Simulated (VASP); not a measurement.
# Cs2LiYCl6 (Fm-3m) in VASP: single point with r2SCAN

Aim: the single point of Cs2LiYCl6 with r2SCAN.

Program: VASP 6.6.1. These are calculated values, not measurements. Logs are shortened: lines on timing, memory, paths and dates and some standing lists are left out, and cuts for length are marked.

**1. The cell of the first run**

The structure is cubic, space group Fm-3m (No. 225). Conventional cell: a = 10.000 Å, b = 10.000 Å, c = 10.000 Å, α = 90.00°, β = 90.00°, γ = 90.00°. Within 3.4 Å of Y (site symmetry m-3m) lie 6 Cl at 2.57 Å. Within 3.2 Å of Cl (site symmetry 4mm) lie 1 Li at 2.43 Å and 1 Y at 2.57 Å. Li (site symmetry m-3m) has 6 Cl at 2.43 Å within 3.2 Å. Cs (site symmetry -43m) has 12 Cl at 3.54 Å and 4 Y at 4.33 Å and 4 Li at 4.33 Å within 4.6 Å.

**2. Single point, r2SCAN**

File POSCAR:

```
Cs2LiYCl6
1.0
    0.0000000000      4.9999159202      4.9999159202
    4.9999159202      0.0000000000      4.9999159202
    4.9999159202      4.9999159202      0.0000000000
Y Cl Li Cs
1 6 1 2
Direct
    0.0000000000      0.0000000000      0.0000000000
    0.7427254503      0.2572745497      0.2572745497
    0.2572745497      0.7427254503      0.2572745497
    0.2572745497      0.7427254503      0.7427254503
    0.7427254503      0.2572745497      0.7427254503
    0.2572745497      0.2572745497      0.7427254503
    0.7427254503      0.7427254503      0.2572745497
    0.5000000000      0.5000000000      0.5000000000
    0.2500000000      0.2500000000      0.2500000000
    0.7500000000      0.7500000000      0.7500000000
```

File INCAR.step1:

```
SYSTEM = Cs2LiYCl6
PREC = Accurate
ENCUT = 520
ISMEAR = -1
SIGMA = 0.1
LREAL = .FALSE.
LASPH = .TRUE.
NELM = 60
NBANDS = 48
GGA = PE
ALGO = Normal
EDIFF = 1E-4
LWAVE = .TRUE.
LCHARG = .FALSE.
```

File INCAR.step2:

```
SYSTEM = Cs2LiYCl6
PREC = Accurate
ENCUT = 520
EDIFF = 1E-6
ISMEAR = -1
SIGMA = 0.1
LREAL = .FALSE.
LASPH = .TRUE.
NELM = 60
ALGO = Normal
ISIF = 2
LWAVE = .FALSE.
LCHARG = .FALSE.
METAGGA = R2SCAN
LMIXTAU = .TRUE.
NBANDS = 48
ISTART = 1
```

File KPOINTS:

```
regular mesh
0
G
  4 4 4
  0 0 0
```

Potentials or basis: VASP PAW PBE potentials, release 64 (Y_sv, Cl, Li_sv, Cs_sv).

Run with:

```bash
$ cat potpaw_PBE.64/Y_sv/POTCAR potpaw_PBE.64/Cl/POTCAR potpaw_PBE.64/Li_sv/POTCAR potpaw_PBE.64/Cs_sv/POTCAR > POTCAR
$ cp INCAR.step1 INCAR
$ mpirun -np 1 vasp_std > vasp.out
$ cp INCAR.step2 INCAR
$ mpirun -np 1 vasp_std > vasp.out
```

OUTCAR:

```text
SYSTEM = Cs2LiYCl6
   PREC = Accurate
   ENCUT = 520
   EDIFF = 1E-6
   ISMEAR = -1
   LREAL = .FALSE.
   LASPH = .TRUE.
   NELM = 60
   ISIF = 2
   METAGGA = R2SCAN
   ISTART = 1

 ion  position               nearest neighbor table
   1  0.000  0.000  0.000-   2 2.57   3 2.57   4 2.57   5 2.57   6 2.57   7 2.57
   2  0.743  0.257  0.257-   8 2.43   1 2.57
   3  0.257  0.743  0.257-   8 2.43   1 2.57
   4  0.257  0.743  0.743-   8 2.43   1 2.57
   5  0.743  0.257  0.743-   8 2.43   1 2.57
   6  0.257  0.257  0.743-   8 2.43   1 2.57
   7  0.743  0.743  0.257-   8 2.43   1 2.57
   8  0.500  0.500  0.500-   2 2.43   3 2.43   4 2.43   5 2.43   6 2.43   7 2.43
   9  0.250  0.250  0.250-
  10  0.750  0.750  0.750-

  LATTYP: Found a face centered cubic cell.
 ALAT       =     9.9998318404

  Lattice vectors:

 A1 = (   0.0000000000,   4.9999159202,   4.9999159202)
 A2 = (   4.9999159202,   0.0000000000,   4.9999159202)
 A3 = (   4.9999159202,   4.9999159202,   0.0000000000)

Analysis of symmetry for initial positions (statically):
=====================================================================
 Subroutine PRICEL returns:
 Original cell was already a primitive cell.

 Routine SETGRP: Setting up the symmetry group for a
 face centered cubic supercell.

 Subroutine GETGRP returns: Found 48 space group operations
 (whereof 48 operations were pure point group operations)
 out of a pool of 48 trial point group operations.

The static configuration has the point symmetry O_h .

Analysis of symmetry for dynamics (positions and initial velocities):
=====================================================================
 Subroutine PRICEL returns:
 Original cell was already a primitive cell.

 Routine SETGRP: Setting up the symmetry group for a
 face centered cubic supercell.

 Subroutine GETGRP returns: Found 48 space group operations
 (whereof 48 operations were pure point group operations)
 out of a pool of 48 trial point group operations.

The dynamic configuration has the point symmetry O_h .

 Subroutine INISYM returns: Found 48 space group operations
 (whereof 48 operations are pure point group operations),
 and found     1 'primitive' translations

----------------------------------------------------------------------------------------

                                     Primitive cell

  volume of cell :     249.9874

  direct lattice vectors                    reciprocal lattice vectors
     0.000000000  4.999915920  4.999915920    -0.100001682  0.100001682  0.100001682
     4.999915920  0.000000000  4.999915920     0.100001682 -0.100001682  0.100001682
     4.999915920  4.999915920  0.000000000     0.100001682  0.100001682 -0.100001682

  length of vectors
     7.070948905  7.070948905  7.070948905     0.173207993  0.173207993  0.173207993

  position of ions in fractional coordinates (direct lattice)
     0.000000000  0.000000000  0.000000000
     0.742725450  0.257274550  0.257274550
     0.257274550  0.742725450  0.257274550
     0.257274550  0.742725450  0.742725450
     0.742725450  0.257274550  0.742725450
     0.257274550  0.257274550  0.742725450
     0.742725450  0.742725450  0.257274550
     0.500000000  0.500000000  0.500000000
     0.250000000  0.250000000  0.250000000
     0.750000000  0.750000000  0.750000000

  ion indices of the primitive-cell ions
   primitive index   ion index
                 1           1
                 2           2
                 3           3
                 4           4
                 5           5
                 6           6
                 7           7
                 8           8
                 9           9
                10          10

----------------------------------------------------------------------------------------

 KPOINTS: regular mesh

Automatic generation of k-mesh.
 Grid dimensions read from file:
 generate k-points for:    4    4    4

 Generating k-lattice:

  Cartesian coordinates                     Fractional coordinates (reciprocal lattice)
    -0.025000420  0.025000420  0.025000420     0.250000000  0.000000000  0.000000000
     0.025000420 -0.025000420  0.025000420     0.000000000  0.250000000  0.000000000
     0.025000420  0.025000420 -0.025000420     0.000000000  0.000000000  0.250000000

  Length of vectors
     0.043301998  0.043301998  0.043301998

  Shift w.r.t. Gamma in fractional coordinates (k-lattice)
     0.000000000  0.000000000  0.000000000

 Subroutine IBZKPT returns following result:
 ===========================================

 Found      8 irreducible k-points:

 Following reciprocal coordinates:
            Coordinates               Weight
  0.000000  0.000000  0.000000      1.000000
  0.250000  0.000000  0.000000      8.000000
  0.500000  0.000000  0.000000      4.000000
  0.250000  0.250000  0.000000      6.000000
  0.500000  0.250000  0.000000     24.000000
 -0.250000  0.250000  0.000000     12.000000
  0.500000  0.500000  0.000000      3.000000
 -0.250000  0.500000  0.250000      6.000000
   k-points           NKPTS =      8   k-points in BZ     NKDIM =      8   number of bands    NBANDS=     48
   number of dos      NEDOS =    301   number of ions     NIONS =     10
   total plane-waves  NPLWV = 157464
   dimension x,y,z NGX =    54 NGY =   54 NGZ =   54
   dimension x,y,z NGXF=   108 NGYF=  108 NGZF=  108
   ions per type =               1   6   1   2
   NGX,Y,Z   is equivalent  to a cutoff of  12.70, 12.70, 12.70 a.u.
   NGXF,Y,Z  is equivalent  to a cutoff of  25.39, 25.39, 25.39 a.u.
 SYSTEM =  Cs2LiYCl6
   PREC   = accura    normal or accurate (medium, high low for compatibility)
   ISTART =      1    job   : 0-new  1-cont  2-samecut
   ICHARG =      0    charge: 1-file 2-atom 10-const
   ISPIN  =      1    spin polarized calculation?
   LNONCOLLINEAR =      F non collinear calculations
   LSORBIT =      F    spin-orbit coupling
   LASPH  =      T    aspherical Exc in radial PAW
   ENCUT  =  520.0 eV  38.22 Ry    6.18 a.u.  13.15 13.15 13.15*2*pi/ulx,y,z
   NELM   =     60;   NELMIN=  2; NELMDL=  0     # of ELM steps
   EDIFF  = 0.1E-05   stopping-criterion for ELM
   LREAL  =      F    real-space projection
   EDIFFG = 0.1E-04   stopping-criterion for IOM
   NSW    =      0    number of steps for IOM
   IBRION =     -1    ionic relax: 0-MD 1-quasi-New 2-CG
   NFREE  =      0    steps in history (QN), initial steepest desc. (CG)
   ISIF   =      2    stress and relaxation
   ISYM   =      2    0-nonsym 1-usesym 2-fastsym
   POTIM  = 0.5000    time-step for ionic-motion
   TEBEG  =    0.0;   TEEND  =   0.0 temperature during run
   PSTRESS=    0.0 pullay stress
   NELECT =      74.0000    total number of electrons
   NUPDOWN=      -1.0000    fix difference up-down
   EMIN   =  10.00;   EMAX   =-10.00  energy-range for DOS
   EFERMI =   0.00;   METHOD = LEGACY
   ISMEAR =    -1;   SIGMA  =   0.10  broadening in eV -4-tet -1-fermi 0-gaus
   EFERMI_NEDOS =   21; number of points for ismear=-14 and -15
   IALGO  =     38    algorithm
   IMIX   =      4    mixing-type and parameters
     AMIX     =   0.40;   BMIX     =  1.00
     AMIX_MAG =   1.60;   BMIX_MAG =  1.00
  volume/ion in A,a.u.               =      25.00       168.70
  Fermi-wavevector in a.u.,A,eV,Ry     =   1.091053  2.061792 16.196344  1.190398
  Thomas-Fermi vector in A             =   2.227291
   LORBIT       =      0    0 simple, 1 ext, 2 COOP (PROOUT), +10 PAW based schemes
   METAGGA = R2SCAN    functional components
   LHFCALC =     F    Hartree Fock is set to
   AEXX    =    0.0000 exact exchange contribution
   IVDW    =     0    specifies the selected vdW correction
   LEPSILON=     F    determine dielectric tensor
   LRPA    =     F    only Hartree local field effects (RPA)
 non-spin polarized calculation
  energy-cutoff  :      520.00
  volume of cell :      249.99
 maximum number of plane-waves:      6754
 NGX is ok and might be reduce to    54
   NGX = 27   NGY = 27   NGZ = 27

 number of electron      74.0000007 magnetization

 Free energy of the ion-electron system (eV)
  ---------------------------------------------------
  ext. energy  EPLUGINS =         0.00000000
  ---------------------------------------------------
  free energy    TOTEN  =      -133.01033863 eV

  energy without entropy =     -133.01033863  energy(sigma->0) =     -133.01033863

 E-fermi :   2.7574     XC(G=0):  -9.4270

 val. band max:        0.2982599515   @ k =   0.0000   0.0000   0.0000
 cond. band min:       5.6901921371   @ k =   0.0000   0.0000   0.0000
 fundamental gap:      5.3919321856
 Fermi energy:         2.7574024483

 k-point     1 :       0.0000    0.0000    0.0000
  band No.  band energies     occupation
      1     -44.4263      2.00000
      2     -41.3457      2.00000
      3     -20.8299      2.00000
      4     -20.8299      2.00000
      5     -20.8299      2.00000
      6     -18.8311      2.00000
[... 40 lines left out ...]
     47       9.0054      0.00000
     48       9.0060      0.00000

 k-point     2 :       0.2500    0.0000    0.0000
  band No.  band energies     occupation
      1     -44.4263      2.00000
      2     -41.3457      2.00000
      3     -20.8309      2.00000
      4     -20.8298      2.00000
      5     -20.8298      2.00000
      6     -18.8214      2.00000
[... 40 lines left out ...]
     47       8.8392      0.00000
     48       8.8392      0.00000

 k-point     3 :       0.5000    0.0000    0.0000
  band No.  band energies     occupation
      1     -44.4263      2.00000
      2     -41.3457      2.00000
      3     -20.8318      2.00000
      4     -20.8298      2.00000
      5     -20.8297      2.00000
      6     -18.8038      2.00000
[... 244 lines left out ...]
     47       9.5400      0.00000
     48       9.7870      0.00000

 k-point     8 :      -0.2500    0.5000    0.2500
  band No.  band energies     occupation
      1     -44.4263      2.00000
      2     -41.3457      2.00000
      3     -20.8308      2.00000
      4     -20.8308      2.00000
      5     -20.8302      2.00000
      6     -18.8012      2.00000
[... 40 lines left out ...]
     47       9.4890      0.00000
     48       9.6302      0.00000

------------------------ aborting loop because EDIFF is reached ----------------------------------------

  FORCE on cell =-STRESS in cart. coord.  units (eV):
  Direction    XX          YY          ZZ          XY          YZ          ZX
  --------------------------------------------------------------------------------------
  -------------------------------------------------------------------------------------
  Total        7.6451135      7.6451135      7.6451135      0.0000000      0.0000000     -0.0000000
  in kB       48.9977822     48.9977822     48.9977822      0.0000000      0.0000000     -0.0000000
  external PRESSURE =      48.9977822 kB  Pullay stress =       0.0000000 kB

 VOLUME and BASIS-vectors are now :
 -----------------------------------------------------------------------------
  energy-cutoff  :      520.00
  volume of cell :      249.99
      direct lattice vectors                 reciprocal lattice vectors
     0.000000000  4.999915920  4.999915920    -0.100001682  0.100001682  0.100001682
     4.999915920  0.000000000  4.999915920     0.100001682 -0.100001682  0.100001682
     4.999915920  4.999915920  0.000000000     0.100001682  0.100001682 -0.100001682

 POSITION                                       TOTAL-FORCE (eV/Angst)
 -----------------------------------------------------------------------------------
      0.00000      0.00000      0.00000         0.000000     -0.000000      0.000000
      2.57270      4.99992      4.99992         0.011052     -0.000000      0.000000
      4.99992      2.57270      4.99992         0.000000      0.011052      0.000000
      7.42713      4.99992      4.99992        -0.011052     -0.000000      0.000000
      4.99992      7.42713      4.99992         0.000000     -0.011052      0.000000
      4.99992      4.99992      2.57270         0.000000     -0.000000      0.011052
      4.99992      4.99992      7.42713         0.000000     -0.000000     -0.011052
      4.99992      4.99992      4.99992         0.000000     -0.000000      0.000000
      2.49996      2.49996      2.49996        -0.000000     -0.000000     -0.000000
      7.49987      7.49987      7.49987        -0.000000     -0.000000     -0.000000
 -----------------------------------------------------------------------------------
    total drift:                                0.000000      0.000000      0.000000

  FREE ENERGIE OF THE ION-ELECTRON SYSTEM (eV)
  ---------------------------------------------------
  free  energy   TOTEN  =      -133.0103386346 eV

  energy  without entropy=     -133.0103386345  energy(sigma->0) =     -133.01033863
```

Wall time 12 min (1 thread of Intel Xeon Platinum 8259CL at 2.50GHz (Skylake/Cascade Lake), shared host); peak memory 0.49 GiB.

Results:

```yaml
Free_energy: -133.0103 eV
Largest_force: 0.011 eV/Å
Band_gap_on_the_k_mesh: 5.39 eV
```

Forces on the atoms (eV/Å):
```
Y    0.000  0.000  0.000
Cl   0.011  0.000  0.000
Cl   0.000  0.011  0.000
Cl  -0.011  0.000  0.000
Cl   0.000 -0.011  0.000
Cl   0.000  0.000  0.011
Cl   0.000  0.000 -0.011
Li   0.000  0.000  0.000
Cs   0.000  0.000  0.000
Cs   0.000  0.000  0.000
```

Caveat: the cutoff is under 1.25 times the usual one of these potentials, so pressure, stress and relaxed cells hold a basis-set (Pulay) error; the PAW data sets were made with another functional, which shifts forces and pressure a little; spin-orbit coupling is left out, which moves the levels of the heavy elements.
